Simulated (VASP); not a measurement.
# KSO2F (P2_1/m) in VASP: further runs

Runs on KSO2F. Level: r2SCAN. Tasks: single point.

All numbers are computed with VASP 6.6.1; they aren't measurements. Logs are shortened: lines on timing, memory, paths and dates and some standing lists are left out, and cuts for length are marked.

**1. The cell of the first run**

Symmetry: P2_1/m, No. 11, monoclinic system. The conventional cell has a = 4.646 Å, b = 5.648 Å, c = 6.944 Å, α = 90.00°, β = 107.73°, γ = 90.00°. Within 2.0 Å of O (site symmetry 1) lie 1 S at 1.52 Å. Within 3.7 Å of K (site symmetry m) lie 6 O at 2.81 to 2.91 Å and 3 F at 2.83 to 3.11 Å and 3 S at 3.56 to 3.67 Å. F (site symmetry m) has 1 S at 1.59 Å within 2.1 Å. S (site symmetry m) has 2 O at 1.52 Å and 1 F at 1.59 Å within 2.0 Å.

**2. Single point, r2SCAN**

The input, POSCAR:

```
KSO2F
1.0
    6.9440070000      0.0000000000      0.0000000000
    0.0000000000      5.6483640000      0.0000000000
   -1.4148440000      0.0000000000      4.4252930000
O K F S
4 2 2 2
Direct
    0.6891000000      0.0363000000      0.3323000000
    0.3109000000      0.5363000000      0.6677000000
    0.3109000000      0.9637000000      0.6677000000
    0.6891000000      0.4637000000      0.3323000000
    0.2894000000      0.2500000000      0.1517000000
    0.7106000000      0.7500000000      0.8483000000
    0.8814000000      0.2500000000      0.7818000000
    0.1186000000      0.7500000000      0.2182000000
    0.8278000000      0.2500000000      0.4245000000
    0.1722000000      0.7500000000      0.5755000000
```

The input, INCAR.step1:

```
  ALGO = Normal
  EDIFF = 1E-4
  ENCUT = 520
  GGA = PE
  ISMEAR = -1
  LASPH = True
  LCHARG = False
  LREAL = False
  LWAVE = True
  NBANDS = 45
  NELM = 100
  PREC = Accurate
  SIGMA = 0.1
```

The input, INCAR.step2:

```
  ALGO = Normal
  EDIFF = 1E-6
  ENCUT = 520
  ISIF = 2
  ISMEAR = -1
  ISTART = 1
  LASPH = True
  LCHARG = False
  LMIXTAU = True
  LREAL = False
  LWAVE = False
  METAGGA = R2SCAN
  NBANDS = 45
  NELM = 100
  PREC = Accurate
  SIGMA = 0.1
```

The input, KPOINTS:

```
k-points
0
Gamma
  3 3 4
```

Potentials or basis: VASP PAW PBE potentials, release 64 (O, K_sv, F, S).

Run with:

```bash
> cat potpaw_PBE.64/O/POTCAR potpaw_PBE.64/K_sv/POTCAR potpaw_PBE.64/F/POTCAR potpaw_PBE.64/S/POTCAR > POTCAR
> cp INCAR.step1 INCAR
> mpirun -np 1 vasp_std > vasp.out
> cp INCAR.step2 INCAR
> mpirun -np 1 vasp_std > vasp.out
```

OUTCAR:

```text
EDIFF = 1E-6
   ENCUT = 520
   ISIF = 2
   ISMEAR = -1
   ISTART = 1
   LASPH = True
   LREAL = False
   METAGGA = R2SCAN
   NELM = 100
   PREC = Accurate

 ion  position               nearest neighbor table
   1  0.689  0.036  0.332-   9 1.52   6 2.81   6 2.86
   2  0.311  0.536  0.668-  10 1.52   5 2.81   5 2.86
   3  0.311  0.964  0.668-  10 1.52   5 2.81   5 2.86
   4  0.689  0.464  0.332-   9 1.52   6 2.81   6 2.86
   5  0.289  0.250  0.152-   2 2.81   3 2.81   7 2.83   3 2.86   2 2.86
   6  0.711  0.750  0.848-   1 2.81   4 2.81   8 2.83   1 2.86   4 2.86
   7  0.881  0.250  0.782-   9 1.59   5 2.83
   8  0.119  0.750  0.218-  10 1.59   6 2.83
   9  0.828  0.250  0.425-   1 1.52   4 1.52   7 1.59
  10  0.172  0.750  0.575-   2 1.52   3 1.52   8 1.59

  LATTYP: Found a simple monoclinic cell.
 ALAT       =     4.6459661729
 B/A-ratio  =     1.2157565918
 C/A-ratio  =     1.4946314161
 COS(beta)  =    -0.3045317050

  Lattice vectors:

 A1 = (  -1.4148440000,   0.0000000000,   4.4252930000)
 A2 = (   0.0000000000,  -5.6483640000,   0.0000000000)
 A3 = (   6.9440070000,   0.0000000000,   0.0000000000)

Analysis of symmetry for initial positions (statically):
=====================================================================
 Subroutine PRICEL returns:
 Original cell was already a primitive cell.

 Routine SETGRP: Setting up the symmetry group for a
 simple monoclinic supercell.

 Subroutine GETGRP returns: Found  4 space group operations
 (whereof  2 operations were pure point group operations)
 out of a pool of  4 trial point group operations.

The static configuration has the point symmetry S_2 .
 The point group associated with its full space group is C_2h.

Analysis of symmetry for dynamics (positions and initial velocities):
=====================================================================
 Subroutine PRICEL returns:
 Original cell was already a primitive cell.

 Routine SETGRP: Setting up the symmetry group for a
 simple monoclinic supercell.

 Subroutine GETGRP returns: Found  4 space group operations
 (whereof  2 operations were pure point group operations)
 out of a pool of  4 trial point group operations.

The dynamic configuration has the point symmetry S_2 .
 The point group associated with its full space group is C_2h.

 Subroutine INISYM returns: Found  4 space group operations
 (whereof  2 operations are pure point group operations),
 and found     1 'primitive' translations

----------------------------------------------------------------------------------------

                                     Primitive cell

  volume of cell :     173.5701

  direct lattice vectors                    reciprocal lattice vectors
     6.944007000  0.000000000  0.000000000     0.144009071  0.000000000  0.046042233
     0.000000000  5.648364000  0.000000000     0.000000000  0.177042414  0.000000000
    -1.414844000  0.000000000  4.425293000     0.000000000  0.000000000  0.225973738

  length of vectors
     6.944007000  5.648364000  4.645966173     0.151190277  0.177042414  0.225973738

  position of ions in fractional coordinates (direct lattice)
     0.689100000  0.036300000  0.332300000
     0.310900000  0.536300000  0.667700000
     0.310900000  0.963700000  0.667700000
     0.689100000  0.463700000  0.332300000
     0.289400000  0.250000000  0.151700000
     0.710600000  0.750000000  0.848300000
     0.881400000  0.250000000  0.781800000
     0.118600000  0.750000000  0.218200000
     0.827800000  0.250000000  0.424500000
     0.172200000  0.750000000  0.575500000

  ion indices of the primitive-cell ions
   primitive index   ion index
                 1           1
                 2           2
                 3           3
                 4           4
                 5           5
                 6           6
                 7           7
                 8           8
                 9           9
                10          10

----------------------------------------------------------------------------------------

 KPOINTS: k-points

Automatic generation of k-mesh.
 Grid dimensions read from file:
 generate k-points for:    3    3    4

 Generating k-lattice:

  Cartesian coordinates                     Fractional coordinates (reciprocal lattice)
     0.048003024  0.000000000  0.015347411     0.333333333  0.000000000  0.000000000
     0.000000000  0.059014138  0.000000000     0.000000000  0.333333333  0.000000000
     0.000000000  0.000000000  0.056493434     0.000000000  0.000000000  0.250000000

  Length of vectors
     0.050396759  0.059014138  0.056493434

  Shift w.r.t. Gamma in fractional coordinates (k-lattice)
     0.000000000  0.000000000  0.000000000

 Subroutine IBZKPT returns following result:
 ===========================================

 Found     14 irreducible k-points:

 Following reciprocal coordinates:
            Coordinates               Weight
  0.000000  0.000000  0.000000      1.000000
  0.333333  0.000000  0.000000      2.000000
  0.000000  0.333333  0.000000      2.000000
  0.333333  0.333333  0.000000      4.000000
  0.000000  0.000000  0.250000      2.000000
  0.333333  0.000000  0.250000      2.000000
 -0.333333  0.000000  0.250000      2.000000
  0.000000  0.333333  0.250000      4.000000
  0.333333  0.333333  0.250000      4.000000
 -0.333333  0.333333  0.250000      4.000000
  0.000000  0.000000  0.500000      1.000000
  0.333333  0.000000  0.500000      2.000000
  0.000000  0.333333  0.500000      2.000000
  0.333333  0.333333  0.500000      4.000000
   k-points           NKPTS =     14   k-points in BZ     NKDIM =     14   number of bands    NBANDS=     45
   number of dos      NEDOS =    301   number of ions     NIONS =     10
   total plane-waves  NPLWV =  81648
   dimension x,y,z NGX =    54 NGY =   42 NGZ =   36
   dimension x,y,z NGXF=   108 NGYF=   84 NGZF=   72
   ions per type =               4   2   2   2
   NGX,Y,Z   is equivalent  to a cutoff of  12.93, 12.36, 12.88 a.u.
   NGXF,Y,Z  is equivalent  to a cutoff of  25.86, 24.72, 25.76 a.u.
 SYSTEM =  unknown system
   PREC   = accura    normal or accurate (medium, high low for compatibility)
   ISTART =      1    job   : 0-new  1-cont  2-samecut
   ICHARG =      0    charge: 1-file 2-atom 10-const
   ISPIN  =      1    spin polarized calculation?
   LNONCOLLINEAR =      F non collinear calculations
   LSORBIT =      F    spin-orbit coupling
   LASPH  =      T    aspherical Exc in radial PAW
   ENCUT  =  520.0 eV  38.22 Ry    6.18 a.u.  12.91 10.50  8.64*2*pi/ulx,y,z
   NELM   =    100;   NELMIN=  2; NELMDL=  0     # of ELM steps
   EDIFF  = 0.1E-05   stopping-criterion for ELM
   LREAL  =      F    real-space projection
   EDIFFG = 0.1E-04   stopping-criterion for IOM
   NSW    =      0    number of steps for IOM
   IBRION =     -1    ionic relax: 0-MD 1-quasi-New 2-CG
   NFREE  =      0    steps in history (QN), initial steepest desc. (CG)
   ISIF   =      2    stress and relaxation
   ISYM   =      2    0-nonsym 1-usesym 2-fastsym
   POTIM  = 0.5000    time-step for ionic-motion
   TEBEG  =    0.0;   TEEND  =   0.0 temperature during run
   PSTRESS=    0.0 pullay stress
   NELECT =      68.0000    total number of electrons
   NUPDOWN=      -1.0000    fix difference up-down
   EMIN   =  10.00;   EMAX   =-10.00  energy-range for DOS
   EFERMI =   0.00;   METHOD = LEGACY
   ISMEAR =    -1;   SIGMA  =   0.10  broadening in eV -4-tet -1-fermi 0-gaus
   EFERMI_NEDOS =   21; number of points for ismear=-14 and -15
   IALGO  =     38    algorithm
   IMIX   =      4    mixing-type and parameters
     AMIX     =   0.40;   BMIX     =  1.00
     AMIX_MAG =   1.60;   BMIX_MAG =  1.00
  volume/ion in A,a.u.               =      17.36       117.13
  Fermi-wavevector in a.u.,A,eV,Ry     =   1.197897  2.263697 19.523782  1.434957
  Thomas-Fermi vector in A             =   2.333800
   LORBIT       =      0    0 simple, 1 ext, 2 COOP (PROOUT), +10 PAW based schemes
   METAGGA = R2SCAN    functional components
   LHFCALC =     F    Hartree Fock is set to
   AEXX    =    0.0000 exact exchange contribution
   IVDW    =     0    specifies the selected vdW correction
   LEPSILON=     F    determine dielectric tensor
   LRPA    =     F    only Hartree local field effects (RPA)
 non-spin polarized calculation
  energy-cutoff  :      520.00
  volume of cell :      173.57
 maximum number of plane-waves:      4699
 NGX is ok and might be reduce to    54
   NGX = 25   NGY = 21   NGZ = 17

 number of electron      67.9999973 magnetization

 Free energy of the ion-electron system (eV)
  ---------------------------------------------------
  ext. energy  EPLUGINS =         0.00000000
  ---------------------------------------------------
  free energy    TOTEN  =       -76.61737499 eV

  energy without entropy =      -76.61737499  energy(sigma->0) =      -76.61737499

 E-fermi :   1.6123     XC(G=0):  -8.8505

 val. band max:       -0.7355471841   @ k =   0.3333   0.3333   0.5000
 cond. band min:       4.4780437867   @ k =   0.3333   0.0000   0.5000
 fundamental gap:      5.2135909707
 Fermi energy:         1.6122713778

 k-point     1 :       0.0000    0.0000    0.0000
  band No.  band energies     occupation
      1     -29.3282      2.00000
      2     -29.3126      2.00000
      3     -27.7056      2.00000
      4     -27.6911      2.00000
      5     -22.0530      2.00000
      6     -22.0197      2.00000
[... 37 lines left out ...]
     44       9.3723      0.00000
     45       9.4758      0.00000

 k-point     2 :       0.3333    0.0000    0.0000
  band No.  band energies     occupation
      1     -29.3238      2.00000
      2     -29.3159      2.00000
      3     -27.7076      2.00000
      4     -27.6913      2.00000
      5     -22.0431      2.00000
      6     -22.0264      2.00000
[... 568 lines left out ...]
 k-point    14 :       0.3333    0.3333    0.5000
  band No.  band energies     occupation
      1     -29.3167      2.00000
      2     -29.3133      2.00000
      3     -27.6901      2.00000
      4     -27.6865      2.00000
      5     -22.0681      2.00000
      6     -22.0619      2.00000
[... 37 lines left out ...]
     44       9.2414      0.00000
     45       9.8535      0.00000

------------------------ aborting loop because EDIFF is reached ----------------------------------------

  FORCE on cell =-STRESS in cart. coord.  units (eV):
  Direction    XX          YY          ZZ          XY          YZ          ZX
  --------------------------------------------------------------------------------------
  -------------------------------------------------------------------------------------
  Total       -4.7979431     -4.7437098      5.6288749      0.0000000      0.0000000     -3.2829352
  in kB      -44.2884841    -43.7878720     51.9585857      0.0000000      0.0000000    -30.3038662
  external PRESSURE =     -12.0392568 kB  Pullay stress =       0.0000000 kB

 VOLUME and BASIS-vectors are now :
 -----------------------------------------------------------------------------
  energy-cutoff  :      520.00
  volume of cell :      173.57
      direct lattice vectors                 reciprocal lattice vectors
     6.944007000  0.000000000  0.000000000     0.144009071  0.000000000  0.046042233
     0.000000000  5.648364000  0.000000000     0.000000000  0.177042414  0.000000000
    -1.414844000  0.000000000  4.425293000     0.000000000  0.000000000  0.225973738

 POSITION                                       TOTAL-FORCE (eV/Angst)
 -----------------------------------------------------------------------------------
      4.31496      0.20504      1.47052         1.396317      1.102269      0.981715
      1.21420      3.02922      2.95477        -1.396317      1.102269     -0.981715
      1.21420      5.44333      2.95477        -1.396317     -1.102269     -0.981715
      4.31496      2.61915      1.47052         1.396317     -1.102269      0.981715
      1.79496      1.41209      0.67132         0.336820     -0.000000      0.130345
      3.73420      4.23627      3.75398        -0.336820     -0.000000     -0.130345
      5.01432      1.41209      3.45969        -0.473271     -0.000000      2.553736
      0.51484      4.23627      0.96560         0.473271      0.000000     -2.553736
      5.14765      1.41209      1.87854        -2.228437     -0.000000     -4.596351
      0.38152      4.23627      2.54676         2.228437     -0.000000      4.596351
 -----------------------------------------------------------------------------------
    total drift:                               -0.000000     -0.000000      0.000000

  FREE ENERGIE OF THE ION-ELECTRON SYSTEM (eV)
  ---------------------------------------------------
  free  energy   TOTEN  =       -76.6173749899 eV

  energy  without entropy=      -76.6173749897  energy(sigma->0) =      -76.61737499
```

It took 7.9 min on 1 thread of Oxide Virtual Turin-like, shared host; peak memory 0.32 GiB.

Results:

```
Free energy            : -76.6174 eV
Pressure               : -1.2 GPa
Largest force          : 5.108 eV/Å
Band gap on the k mesh : 5.21 eV, indirect (least direct gap 5.25 eV)
```

Forces on the atoms (eV/Å):
```
O    1.396  1.102  0.982
O   -1.396  1.102 -0.982
O   -1.396 -1.102 -0.982
O    1.396 -1.102  0.982
K    0.337  0.000  0.130
K   -0.337  0.000 -0.130
F   -0.473  0.000  2.554
F    0.473  0.000 -2.554
S   -2.228  0.000 -4.596
S    2.228  0.000  4.596
```

Levels at points of the mesh, in eV from the valence-band top:
```
           k point  band 31  band 32  band 33  band 34  band 35  band 36  band 37  band 38
(0.00, 0.00, 0.00)    -0.58    -0.53    -0.36    -0.28     6.08     6.50     6.67     7.01
(0.00, 0.00, 0.50)    -0.56    -0.44    -0.31    -0.15     5.23     5.56     6.06     7.99
```

Caveat: the PAW data sets were made with another functional, which shifts forces and pressure a little.

**3. Single point, r2SCAN**

POSCAR is that of step 2.

The input, INCAR.step1:

```
SYSTEM = KSO2F
ALGO = Normal
EDIFF = 1E-4
ENCUT = 520
GGA = PE
ISMEAR = -1
LASPH = .TRUE.
LCHARG = .FALSE.
LREAL = .FALSE.
LWAVE = .TRUE.
NBANDS = 45
NELM = 100
PREC = Accurate
SIGMA = 0.1
```

The input, INCAR.step2:

```
SYSTEM = KSO2F
ALGO = Normal
EDIFF = 1E-6
ENCUT = 520
ISIF = 2
ISMEAR = -1
ISTART = 1
LASPH = .TRUE.
LCHARG = .TRUE.
LELF = .TRUE.
LMIXTAU = .TRUE.
LREAL = .FALSE.
LVHAR = .TRUE.
LWAVE = .FALSE.
METAGGA = R2SCAN
NBANDS = 45
NELM = 100
PREC = Accurate
SIGMA = 0.1
```

The input, KPOINTS:

```
k-points
0
G
  3 3 4
  0 0 0
```

Potentials or basis: VASP PAW PBE potentials, release 64 (O, K_sv, F, S).

Run with:

```bash
> cat potpaw_PBE.64/O/POTCAR potpaw_PBE.64/K_sv/POTCAR potpaw_PBE.64/F/POTCAR potpaw_PBE.64/S/POTCAR > POTCAR
> cp INCAR.step1 INCAR
> mpirun -np 1 vasp_std > vasp.out
> cp INCAR.step2 INCAR
> mpirun -np 1 vasp_std > vasp.out
```

Run time: 7.9 min. Hardware: 1 thread of Oxide Virtual Turin-like, shared host; peak memory 0.33 GiB.

The run converged. Its results:

- Free energy: -76.6174 eV
- Pressure: -1.2 GPa
- Largest force: 5.108 eV/Å
- Band gap on the k mesh: 5.21 eV, indirect (least direct gap 5.25 eV)

Forces on the atoms (eV/Å):
```
O    1.396  1.102  0.982
O   -1.396  1.102 -0.982
O   -1.396 -1.102 -0.982
O    1.396 -1.102  0.982
K    0.337  0.000  0.130
K   -0.337  0.000 -0.130
F   -0.473  0.000  2.554
F    0.473  0.000 -2.554
S   -2.228  0.000 -4.596
S    2.228  0.000  4.596
```

Stress tensor (GPa, compression positive):
```
-4.43  0.00 -3.03
 0.00 -4.38  0.00
-3.03  0.00  5.20
```

Levels at points of the mesh, in eV from the valence-band top:
```csv
k point,band 31,band 32,band 33,band 34,band 35,band 36,band 37,band 38
"(0.00, 0.00, 0.00)",-0.58,-0.53,-0.36,-0.28,6.08,6.50,6.67,7.01
"(0.00, 0.00, 0.50)",-0.56,-0.44,-0.31,-0.15,5.23,5.56,6.06,7.99
```

Caveat: the PAW data sets were made with another functional, which shifts forces and pressure a little.

**4. Single point, r2SCAN**

POSCAR is that of step 3.

The input, INCAR.step1:

```
PREC     = Accurate       # precision mode
ENCUT    = 520            # plane-wave cutoff, eV
ISMEAR   = -1             # smearing method
SIGMA    = 0.15           # smearing width, eV
LREAL    = False          # projectors in reciprocal space
LASPH    = True           # aspherical terms in the spheres
NELM     = 60             # most SCF steps
NBANDS   = 45             # bands
GGA      = PE             # functional
ALGO     = Normal         # electronic algorithm
EDIFF    = 1E-4           # SCF threshold, eV
LWAVE    = True           # write WAVECAR
LCHARG   = False          # write CHGCAR
```

The input, INCAR.step2:

```
PREC     = Accurate       # precision mode
ENCUT    = 520            # plane-wave cutoff, eV
EDIFF    = 1E-6           # SCF threshold, eV
ISMEAR   = -1             # smearing method
SIGMA    = 0.15           # smearing width, eV
LREAL    = False          # projectors in reciprocal space
LASPH    = True           # aspherical terms in the spheres
NELM     = 60             # most SCF steps
ALGO     = Normal         # electronic algorithm
ISIF     = 2              # what is computed and relaxed
LWAVE    = False          # write WAVECAR
LCHARG   = True           # write CHGCAR
METAGGA  = R2SCAN         # meta-GGA
LMIXTAU  = True         
LELF     = True           # ELF
LVHAR    = True         
NBANDS   = 45             # bands
ISTART   = 1
```

The input, KPOINTS:

```
regular mesh
0
Gamma
  3 3 4
```

Run with:

```bash
> cat potpaw_PBE.64/O/POTCAR potpaw_PBE.64/K_sv/POTCAR potpaw_PBE.64/F/POTCAR potpaw_PBE.64/S/POTCAR > POTCAR
> cp INCAR.step1 INCAR
> mpirun -np 1 vasp_std > vasp.out
> cp INCAR.step2 INCAR
> mpirun -np 1 vasp_std > vasp.out
```

Wall time 8.3 min (1 thread of Oxide Virtual Turin-like, shared host); peak memory 0.32 GiB.

Results (log left out):

* Free energy: -76.6174 eV
* Pressure: -1.2 GPa
* Largest force: 5.108 eV/Å
* Band gap on the k mesh: 5.21 eV, indirect (least direct gap 5.25 eV)

Forces in eV/Å, atoms in the order of the input:
```
O    1.396  1.102  0.982
O   -1.396  1.102 -0.982
O   -1.396 -1.102 -0.982
O    1.396 -1.102  0.982
K    0.337  0.000  0.130
K   -0.337  0.000 -0.130
F   -0.473  0.000  2.554
F    0.473  0.000 -2.554
S   -2.228  0.000 -4.596
S    2.228  0.000  4.596
```

Stress tensor (GPa, compression positive):
```
-4.43  0.00 -3.03
 0.00 -4.38  0.00
-3.03  0.00  5.20
```

Levels at points of the mesh, in eV from the valence-band top:
```csv
k point,band 32,band 33,band 34,band 35,band 36,band 37
"(0.00, 0.00, 0.00)",-0.53,-0.36,-0.28,6.08,6.50,6.67
"(0.00, 0.00, 0.50)",-0.44,-0.31,-0.15,5.23,5.56,6.06
```

Caveat: the PAW data sets were made with another functional, which shifts forces and pressure a little. A k mesh can miss the band edges.
